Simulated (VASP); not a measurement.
# TbTl (Pm-3m) in VASP: further runs, part 3 of 7

VASP 6.6.1. The steps go on from the part before.

**32. Equation of state, PBE, collinear spin, ferromagnetic start, 27.38 Å³/atom**

The input, INCAR:

```
ADDGRID = F
ALGO = Normal
EDIFF = 1E-6
ENCUT = 340
GGA = PE
ISIF = 2
ISMEAR = 0
ISPIN = 2
LASPH = T
LCHARG = F
LMAXMIX = 6
LORBIT = 11
LREAL = F
LWAVE = F
MAGMOM = 0 6
NELM = 100
PREC = Accurate
SIGMA = 0.2
```

The input, KPOINTS:

```
k-points
0
Gamma
  5 5 5
```

The input, POSCAR:

```
TbTl
1.0
    3.7972301440      0.0000000000      0.0000000000
    0.0000000000      3.7972301440      0.0000000000
    0.0000000000      0.0000000000      3.7972301440
Tl Tb
1 1
Direct
    0.5000000000      0.5000000000      0.5000000000
    0.0000000000      0.0000000000      0.0000000000
```

Started as:

```bash
cat potpaw_PBE.64/Tl_d/POTCAR potpaw_PBE.64/Tb/POTCAR > POTCAR
mpirun -np 1 vasp_std > vasp.out
```

Run time: 18 s. Hardware: 1 thread of Intel Xeon 6975P-C (Granite Rapids), shared host; peak memory 0.15 GiB.

The run converged, but some of its settings lie outside the range that counts as converged, so its numbers aren't taken as properties of the crystal.

What came out:

```yaml
Free_energy: -12.5379 eV
Band_gap_on_the_k_mesh: none (metal or under the smearing width)
Net_moment: 6.05 μB per cell
Site_moments: Tl +0.01; Tb +5.70 μB
Valence_electrons_inside_the_program's_atomic_spheres: Tl 11.36; Tb 16.30
```

Caveat: the cutoff is under 1.25 times the usual one of these potentials, so pressure, stress and relaxed cells hold a basis-set (Pulay) error; the magnetic or orbital state may not be the lowest; without U or exact exchange the f levels are misplaced, which can shift volumes.

**33. Equation of state, PBE, collinear spin, ferromagnetic start, 25.78 Å³/atom**

INCAR, as its differences from that of step 32:

```diff
@@ -3,3 +3,3 @@
 EDIFF = 1E-6
-ENCUT = 340
+ENCUT = 400
 GGA = PE
```

KPOINTS is that of step 32.

The input, POSCAR:

```
TbTl
1.0
    3.7220176052      0.0000000000      0.0000000000
    0.0000000000      3.7220176052      0.0000000000
    0.0000000000      0.0000000000      3.7220176052
Tl Tb
1 1
Direct
    0.5000000000      0.5000000000      0.5000000000
    0.0000000000      0.0000000000      0.0000000000
```

Potentials or basis: VASP PAW PBE potentials, release 64 (Tl_d, Tb).

Started as:

```bash
cat potpaw_PBE.64/Tl_d/POTCAR potpaw_PBE.64/Tb/POTCAR > POTCAR
mpirun -np 1 vasp_std > vasp.out
```

Run time: 21 s. Hardware: 1 thread of Intel Xeon 6975P-C (Granite Rapids), shared host; peak memory 0.16 GiB.

These settings aren't checked as converged: the numbers below hold their error.

What came out:

- Free energy: -12.4884 eV
- Pressure: 5.4 GPa
- Band gap on the k mesh: none (metal or under the smearing width)
- Net moment: 6.13 μB per cell
- Site moments: Tl +0.01; Tb +5.75 μB
- Valence electrons inside the program's atomic spheres: Tl 11.41; Tb 16.32

Caveat: the cutoff is under 1.25 times the usual one of these potentials, so pressure, stress and relaxed cells hold a basis-set (Pulay) error; the magnetic or orbital state may not be the lowest; without U or exact exchange the f levels are misplaced, which can shift volumes.

**34. Equation of state, PBE, collinear spin, ferromagnetic start, 27.38 Å³/atom**

INCAR is that of step 33.

KPOINTS is that of step 33.

The input, POSCAR:

```
TbTl
1.0
    3.7972301440      0.0000000000      0.0000000000
    0.0000000000      3.7972301440      0.0000000000
    0.0000000000      0.0000000000      3.7972301440
Tl Tb
1 1
Direct
    0.5000000000      0.5000000000      0.5000000000
    0.0000000000      0.0000000000      0.0000000000
```

Started as:

```bash
cat potpaw_PBE.64/Tl_d/POTCAR potpaw_PBE.64/Tb/POTCAR > POTCAR
mpirun -np 1 vasp_std > vasp.out
```

Wall time 32 s (1 thread of Intel Xeon 6975P-C (Granite Rapids), shared host); peak memory 0.18 GiB.

These settings aren't checked as converged: the numbers below hold their error.

What came out:

- Free energy: -12.5674 eV
- Pressure: 1.6 GPa
- Band gap on the k mesh: none (metal or under the smearing width)
- Net moment: 6.07 μB per cell
- Site moments: Tl +0.00; Tb +5.71 μB
- Valence electrons inside the program's atomic spheres: Tl 11.36; Tb 16.30

Caveat: the cutoff is under 1.25 times the usual one of these potentials, so pressure, stress and relaxed cells hold a basis-set (Pulay) error; the magnetic or orbital state may not be the lowest; without U or exact exchange the f levels are misplaced, which can shift volumes.

**35. Equation of state, PBE, collinear spin, ferromagnetic start, 25.78 Å³/atom**

INCAR, as its differences from that of step 34:

```diff
@@ -3,3 +3,3 @@
 EDIFF = 1E-6
-ENCUT = 400
+ENCUT = 280
 GGA = PE
```

The input, KPOINTS:

```
k-points
0
Gamma
  6 6 6
```

The input, POSCAR:

```
TbTl
1.0
    3.7220176052      0.0000000000      0.0000000000
    0.0000000000      3.7220176052      0.0000000000
    0.0000000000      0.0000000000      3.7220176052
Tl Tb
1 1
Direct
    0.5000000000      0.5000000000      0.5000000000
    0.0000000000      0.0000000000      0.0000000000
```

Started as:

```bash
cat potpaw_PBE.64/Tl_d/POTCAR potpaw_PBE.64/Tb/POTCAR > POTCAR
mpirun -np 1 vasp_std > vasp.out
```

Wall time 17 s (1 thread of Intel Xeon 6975P-C (Granite Rapids), shared host); peak memory 0.15 GiB.

The run converged, but a check on its numbers failed (symmetry, net force, bounds or a known fault of this set-up), so they aren't taken as properties of the crystal.

Caveat: the cutoff lies under the usual one of these potentials, so the numbers hold a large basis-set error; the magnetic or orbital state may not be the lowest; without U or exact exchange the f levels are misplaced, which can shift volumes.

**36. Equation of state, PBE, collinear spin, ferromagnetic start, 27.38 Å³/atom**

INCAR is that of step 35.

KPOINTS is that of step 35.

The input, POSCAR:

```
TbTl
1.0
    3.7972301440      0.0000000000      0.0000000000
    0.0000000000      3.7972301440      0.0000000000
    0.0000000000      0.0000000000      3.7972301440
Tl Tb
1 1
Direct
    0.5000000000      0.5000000000      0.5000000000
    0.0000000000      0.0000000000      0.0000000000
```

Potentials or basis: VASP PAW PBE potentials, release 64 (Tl_d, Tb).

Started as:

```bash
cat potpaw_PBE.64/Tl_d/POTCAR potpaw_PBE.64/Tb/POTCAR > POTCAR
mpirun -np 1 vasp_std > vasp.out
```

It took 17 s on 1 thread of Intel Xeon 6975P-C (Granite Rapids), shared host; peak memory 0.16 GiB.

The run converged, but a check on its numbers failed (symmetry, net force, bounds or a known fault of this set-up), so they aren't taken as properties of the crystal.

Caveat: the cutoff lies under the usual one of these potentials, so the numbers hold a large basis-set error; the magnetic or orbital state may not be the lowest; without U or exact exchange the f levels are misplaced, which can shift volumes.

**37. Equation of state, PBE, collinear spin, ferromagnetic start, 25.78 Å³/atom**

INCAR, as its differences from that of step 36:

```diff
@@ -3,3 +3,3 @@
 EDIFF = 1E-6
-ENCUT = 280
+ENCUT = 460
 GGA = PE
```

The input, KPOINTS:

```
k-points
0
Gamma
  5 5 5
```

The input, POSCAR:

```
TbTl
1.0
    3.7220176052      0.0000000000      0.0000000000
    0.0000000000      3.7220176052      0.0000000000
    0.0000000000      0.0000000000      3.7220176052
Tl Tb
1 1
Direct
    0.5000000000      0.5000000000      0.5000000000
    0.0000000000      0.0000000000      0.0000000000
```

Started as:

```bash
cat potpaw_PBE.64/Tl_d/POTCAR potpaw_PBE.64/Tb/POTCAR > POTCAR
mpirun -np 1 vasp_std > vasp.out
```

Wall time 32 s (1 thread of Intel Xeon 6975P-C (Granite Rapids), shared host); peak memory 0.19 GiB.

The run converged, but some of its settings lie outside the range that counts as converged, so its numbers aren't taken as properties of the crystal.

What came out:

```
Free energy                                           : -12.5020 eV
Pressure                                              : 5.8 GPa
Band gap on the k mesh                                : none (metal or under the smearing width)
Net moment                                            : 6.13 μB per cell
Site moments                                          : Tl +0.01; Tb +5.75 μB
Valence electrons inside the program's atomic spheres : Tl 11.41; Tb 16.33
```

Caveat: the magnetic or orbital state may not be the lowest; without U or exact exchange the f levels are misplaced, which can shift volumes.

**38. Equation of state, PBE, collinear spin, ferromagnetic start, 27.38 Å³/atom**

INCAR is that of step 37.

KPOINTS is that of step 37.

The input, POSCAR:

```
TbTl
1.0
    3.7972301440      0.0000000000      0.0000000000
    0.0000000000      3.7972301440      0.0000000000
    0.0000000000      0.0000000000      3.7972301440
Tl Tb
1 1
Direct
    0.5000000000      0.5000000000      0.5000000000
    0.0000000000      0.0000000000      0.0000000000
```

Started as:

```bash
cat potpaw_PBE.64/Tl_d/POTCAR potpaw_PBE.64/Tb/POTCAR > POTCAR
mpirun -np 1 vasp_std > vasp.out
```

It took 34 s on 1 thread of Intel Xeon 6975P-C (Granite Rapids), shared host; peak memory 0.18 GiB.

The run converged, but some of its settings lie outside the range that counts as converged, so its numbers aren't taken as properties of the crystal.

What came out:

```yaml
Free_energy: -12.5813 eV
Pressure: 2.0 GPa
Band_gap_on_the_k_mesh: none (metal or under the smearing width)
Net_moment: 6.07 μB per cell
Site_moments: Tl +0.00; Tb +5.71 μB
Valence_electrons_inside_the_program's_atomic_spheres: Tl 11.36; Tb 16.31
```

Caveat: the magnetic or orbital state may not be the lowest; without U or exact exchange the f levels are misplaced, which can shift volumes.

**39. Equation of state, PBE, collinear spin, ferromagnetic start, 27.38 Å³/atom**

INCAR, as its differences from that of step 38:

```diff
@@ -17,2 +17,2 @@
 PREC = Accurate
-SIGMA = 0.2
+SIGMA = 0.4
```

KPOINTS is that of step 38.

POSCAR is that of step 38.

Potentials or basis: VASP PAW PBE potentials, release 64 (Tl_d, Tb).

Started as:

```bash
cat potpaw_PBE.64/Tl_d/POTCAR potpaw_PBE.64/Tb/POTCAR > POTCAR
mpirun -np 1 vasp_std > vasp.out
```

Wall time 38 s (1 thread of Intel Xeon 6975P-C (Granite Rapids), shared host); peak memory 0.19 GiB.

These settings aren't checked as converged: the numbers below hold their error.

What came out:

```yaml
Free_energy: -12.7748 eV
Pressure: 2.3 GPa
Band_gap_on_the_k_mesh: none (metal or under the smearing width)
Net_moment: 5.95 μB per cell
Site_moments: Tl -0.00; Tb +5.67 μB
Valence_electrons_inside_the_program's_atomic_spheres: Tl 11.37; Tb 16.31
```

Caveat: the magnetic or orbital state may not be the lowest; without U or exact exchange the f levels are misplaced, which can shift volumes.

**40. Equation of state, PBE, collinear spin, ferromagnetic start, 25.78 Å³/atom**

INCAR, as its differences from that of step 39:

```diff
@@ -17,2 +17,2 @@
 PREC = Accurate
-SIGMA = 0.4
+SIGMA = 0.1
```

KPOINTS is that of step 39.

The input, POSCAR:

```
TbTl
1.0
    3.7220176052      0.0000000000      0.0000000000
    0.0000000000      3.7220176052      0.0000000000
    0.0000000000      0.0000000000      3.7220176052
Tl Tb
1 1
Direct
    0.5000000000      0.5000000000      0.5000000000
    0.0000000000      0.0000000000      0.0000000000
```

Started as:

```bash
cat potpaw_PBE.64/Tl_d/POTCAR potpaw_PBE.64/Tb/POTCAR > POTCAR
mpirun -np 1 vasp_std > vasp.out
```

Run time: 39 s. Hardware: 1 thread of Intel Xeon 6975P-C (Granite Rapids), shared host; peak memory 0.19 GiB.

These settings aren't checked as converged: the numbers below hold their error.

What came out:

```
Free energy                                           : -12.3900 eV
Pressure                                              : 5.9 GPa
Band gap on the k mesh                                : none (metal or under the smearing width)
Net moment                                            : 6.25 μB per cell
Site moments                                          : Tl +0.03; Tb +5.78 μB
Valence electrons inside the program's atomic spheres : Tl 11.40; Tb 16.33
```

Caveat: the magnetic or orbital state may not be the lowest; without U or exact exchange the f levels are misplaced, which can shift volumes.

**41. Equation of state, PBE, collinear spin, ferromagnetic start, 27.38 Å³/atom**

INCAR is that of step 40.

KPOINTS is that of step 40.

The input, POSCAR:

```
TbTl
1.0
    3.7972301440      0.0000000000      0.0000000000
    0.0000000000      3.7972301440      0.0000000000
    0.0000000000      0.0000000000      3.7972301440
Tl Tb
1 1
Direct
    0.5000000000      0.5000000000      0.5000000000
    0.0000000000      0.0000000000      0.0000000000
```

Started as:

```bash
cat potpaw_PBE.64/Tl_d/POTCAR potpaw_PBE.64/Tb/POTCAR > POTCAR
mpirun -np 1 vasp_std > vasp.out
```

Wall time 43 s (1 thread of Intel Xeon 6975P-C (Granite Rapids), shared host); peak memory 0.18 GiB.

These settings aren't checked as converged: the numbers below hold their error.

What came out:

| Property | Result |
| --- | --- |
| Free energy | -12.5346 eV |
| Pressure | 1.9 GPa |
| Band gap on the k mesh | none (metal or under the smearing width) |
| Net moment | 6.19 μB per cell |
| Site moments | Tl +0.01; Tb +5.76 μB |
| Valence electrons inside the program's atomic spheres | Tl 11.36; Tb 16.30 |

Caveat: the magnetic or orbital state may not be the lowest; without U or exact exchange the f levels are misplaced, which can shift volumes.

**42. Equation of state, PBE, collinear spin, ferromagnetic start, 25.78 Å³/atom**

INCAR, as its differences from that of step 41:

```diff
@@ -17,2 +17,2 @@
 PREC = Accurate
-SIGMA = 0.1
+SIGMA = 0.05
```

KPOINTS is that of step 41.

The input, POSCAR:

```
TbTl
1.0
    3.7220176052      0.0000000000      0.0000000000
    0.0000000000      3.7220176052      0.0000000000
    0.0000000000      0.0000000000      3.7220176052
Tl Tb
1 1
Direct
    0.5000000000      0.5000000000      0.5000000000
    0.0000000000      0.0000000000      0.0000000000
```

Potentials or basis: VASP PAW PBE potentials, release 64 (Tl_d, Tb).

Started as:

```bash
cat potpaw_PBE.64/Tl_d/POTCAR potpaw_PBE.64/Tb/POTCAR > POTCAR
mpirun -np 1 vasp_std > vasp.out
```

Run time: 39 s. Hardware: 1 thread of Intel Xeon 6975P-C (Granite Rapids), shared host; peak memory 0.19 GiB.

These settings aren't checked as converged: the numbers below hold their error.

Results:

```yaml
Free_energy: -12.4500 eV
Pressure: 5.8 GPa
Band_gap_on_the_k_mesh: none (metal or under the smearing width)
Net_moment: 6.26 μB per cell
Site_moments: Tl +0.02; Tb +5.80 μB
Valence_electrons_inside_the_program's_atomic_spheres: Tl 11.40; Tb 16.32
```

Caveat: the magnetic or orbital state may not be the lowest; without U or exact exchange the f levels are misplaced, which can shift volumes.

**43. Equation of state, PBE, collinear spin, ferromagnetic start, 27.38 Å³/atom**

INCAR is that of step 42.

KPOINTS is that of step 42.

The input, POSCAR:

```
TbTl
1.0
    3.7972301440      0.0000000000      0.0000000000
    0.0000000000      3.7972301440      0.0000000000
    0.0000000000      0.0000000000      3.7972301440
Tl Tb
1 1
Direct
    0.5000000000      0.5000000000      0.5000000000
    0.0000000000      0.0000000000      0.0000000000
```

Started as:

```bash
cat potpaw_PBE.64/Tl_d/POTCAR potpaw_PBE.64/Tb/POTCAR > POTCAR
mpirun -np 1 vasp_std > vasp.out
```

It took 40 s on 1 thread of Intel Xeon 6975P-C (Granite Rapids), shared host; peak memory 0.19 GiB.

These settings aren't checked as converged: the numbers below hold their error.

Results:

```
Free energy                                           : -12.5227 eV
Pressure                                              : 1.6 GPa
Band gap on the k mesh                                : none (metal or under the smearing width)
Net moment                                            : 6.25 μB per cell
Site moments                                          : Tl +0.02; Tb +5.79 μB
Valence electrons inside the program's atomic spheres : Tl 11.36; Tb 16.30
```

Caveat: the magnetic or orbital state may not be the lowest; without U or exact exchange the f levels are misplaced, which can shift volumes.

**44. Equation of state, PBE, collinear spin, ferromagnetic start, 25.78 Å³/atom**

INCAR, as its differences from that of step 43:

```diff
@@ -17,2 +17,2 @@
 PREC = Accurate
-SIGMA = 0.05
+SIGMA = 0.02
```

KPOINTS is that of step 43.

The input, POSCAR:

```
TbTl
1.0
    3.7220176052      0.0000000000      0.0000000000
    0.0000000000      3.7220176052      0.0000000000
    0.0000000000      0.0000000000      3.7220176052
Tl Tb
1 1
Direct
    0.5000000000      0.5000000000      0.5000000000
    0.0000000000      0.0000000000      0.0000000000
```

Started as:

```bash
cat potpaw_PBE.64/Tl_d/POTCAR potpaw_PBE.64/Tb/POTCAR > POTCAR
mpirun -np 1 vasp_std > vasp.out
```

Run time: 33 s. Hardware: 1 thread of Intel Xeon 6975P-C (Granite Rapids), shared host; peak memory 0.19 GiB.

These settings aren't checked as converged: the numbers below hold their error.

Results:

```yaml
Free_energy: -12.4459 eV
Pressure: 5.4 GPa
Band_gap_on_the_k_mesh: none (metal or under the smearing width)
Net_moment: 6.26 μB per cell
Site_moments: Tl +0.02; Tb +5.81 μB
Valence_electrons_inside_the_program's_atomic_spheres: Tl 11.40; Tb 16.32
```

Caveat: the magnetic or orbital state may not be the lowest; without U or exact exchange the f levels are misplaced, which can shift volumes.

**45. Equation of state, PBE, collinear spin, ferromagnetic start, 27.38 Å³/atom**

INCAR is that of step 44.

KPOINTS is that of step 44.

The input, POSCAR:

```
TbTl
1.0
    3.7972301440      0.0000000000      0.0000000000
    0.0000000000      3.7972301440      0.0000000000
    0.0000000000      0.0000000000      3.7972301440
Tl Tb
1 1
Direct
    0.5000000000      0.5000000000      0.5000000000
    0.0000000000      0.0000000000      0.0000000000
```

Potentials or basis: VASP PAW PBE potentials, release 64 (Tl_d, Tb).

Started as:

```bash
cat potpaw_PBE.64/Tl_d/POTCAR potpaw_PBE.64/Tb/POTCAR > POTCAR
mpirun -np 1 vasp_std > vasp.out
```

Wall time 37 s (1 thread of Intel Xeon 6975P-C (Granite Rapids), shared host); peak memory 0.18 GiB.

These settings aren't checked as converged: the numbers below hold their error.

What came out:

* Free energy: -12.5183 eV
* Pressure: 1.7 GPa
* Band gap on the k mesh: none (metal or under the smearing width)
* Net moment: 6.26 μB per cell
* Site moments: Tl +0.02; Tb +5.79 μB
* Valence electrons inside the program's atomic spheres: Tl 11.36; Tb 16.30

Caveat: the magnetic or orbital state may not be the lowest; without U or exact exchange the f levels are misplaced, which can shift volumes.

**46. Equation of state, PBE, collinear spin, ferromagnetic start, 25.78 Å³/atom**

INCAR, as its differences from that of step 45:

```diff
@@ -16,3 +16,3 @@
 NELM = 100
-PREC = Accurate
-SIGMA = 0.02
+PREC = Low
+SIGMA = 0.2
```

KPOINTS is that of step 45.

The input, POSCAR:

```
TbTl
1.0
    3.7220176052      0.0000000000      0.0000000000
    0.0000000000      3.7220176052      0.0000000000
    0.0000000000      0.0000000000      3.7220176052
Tl Tb
1 1
Direct
    0.5000000000      0.5000000000      0.5000000000
    0.0000000000      0.0000000000      0.0000000000
```

Started as:

```bash
cat potpaw_PBE.64/Tl_d/POTCAR potpaw_PBE.64/Tb/POTCAR > POTCAR
mpirun -np 1 vasp_std > vasp.out
```

Wall time 22 s (1 thread of Intel Xeon 6975P-C (Granite Rapids), shared host); peak memory 0.14 GiB.

These settings aren't checked as converged: the numbers below hold their error.

What came out:

```yaml
Free_energy: -12.5027 eV
Pressure: 6.0 GPa
Band_gap_on_the_k_mesh: none (metal or under the smearing width)
Net_moment: 6.13 μB per cell
Site_moments: Tl +0.01; Tb +5.75 μB
Valence_electrons_inside_the_program's_atomic_spheres: Tl 11.41; Tb 16.33
```

Caveat: the magnetic or orbital state may not be the lowest; without U or exact exchange the f levels are misplaced, which can shift volumes.

**47. Equation of state, PBE, collinear spin, ferromagnetic start, 27.38 Å³/atom**

INCAR is that of step 46.

KPOINTS is that of step 46.

The input, POSCAR:

```
TbTl
1.0
    3.7972301440      0.0000000000      0.0000000000
    0.0000000000      3.7972301440      0.0000000000
    0.0000000000      0.0000000000      3.7972301440
Tl Tb
1 1
Direct
    0.5000000000      0.5000000000      0.5000000000
    0.0000000000      0.0000000000      0.0000000000
```

Started as:

```bash
cat potpaw_PBE.64/Tl_d/POTCAR potpaw_PBE.64/Tb/POTCAR > POTCAR
mpirun -np 1 vasp_std > vasp.out
```

Wall time 23 s (1 thread of Intel Xeon 6975P-C (Granite Rapids), shared host); peak memory 0.14 GiB.

The run converged, but some of its settings lie outside the range that counts as converged, so its numbers aren't taken as properties of the crystal.

What came out:

| Quantity | Value |
| --- | --- |
| Free energy | -12.5834 eV |
| Pressure | 1.9 GPa |
| Band gap on the k mesh | none (metal or under the smearing width) |
| Net moment | 6.07 μB per cell |
| Site moments | Tl +0.00; Tb +5.71 μB |
| Valence electrons inside the program's atomic spheres | Tl 11.36; Tb 16.31 |

Caveat: the magnetic or orbital state may not be the lowest; without U or exact exchange the f levels are misplaced, which can shift volumes.

(Part 3 of 7 ends here.)
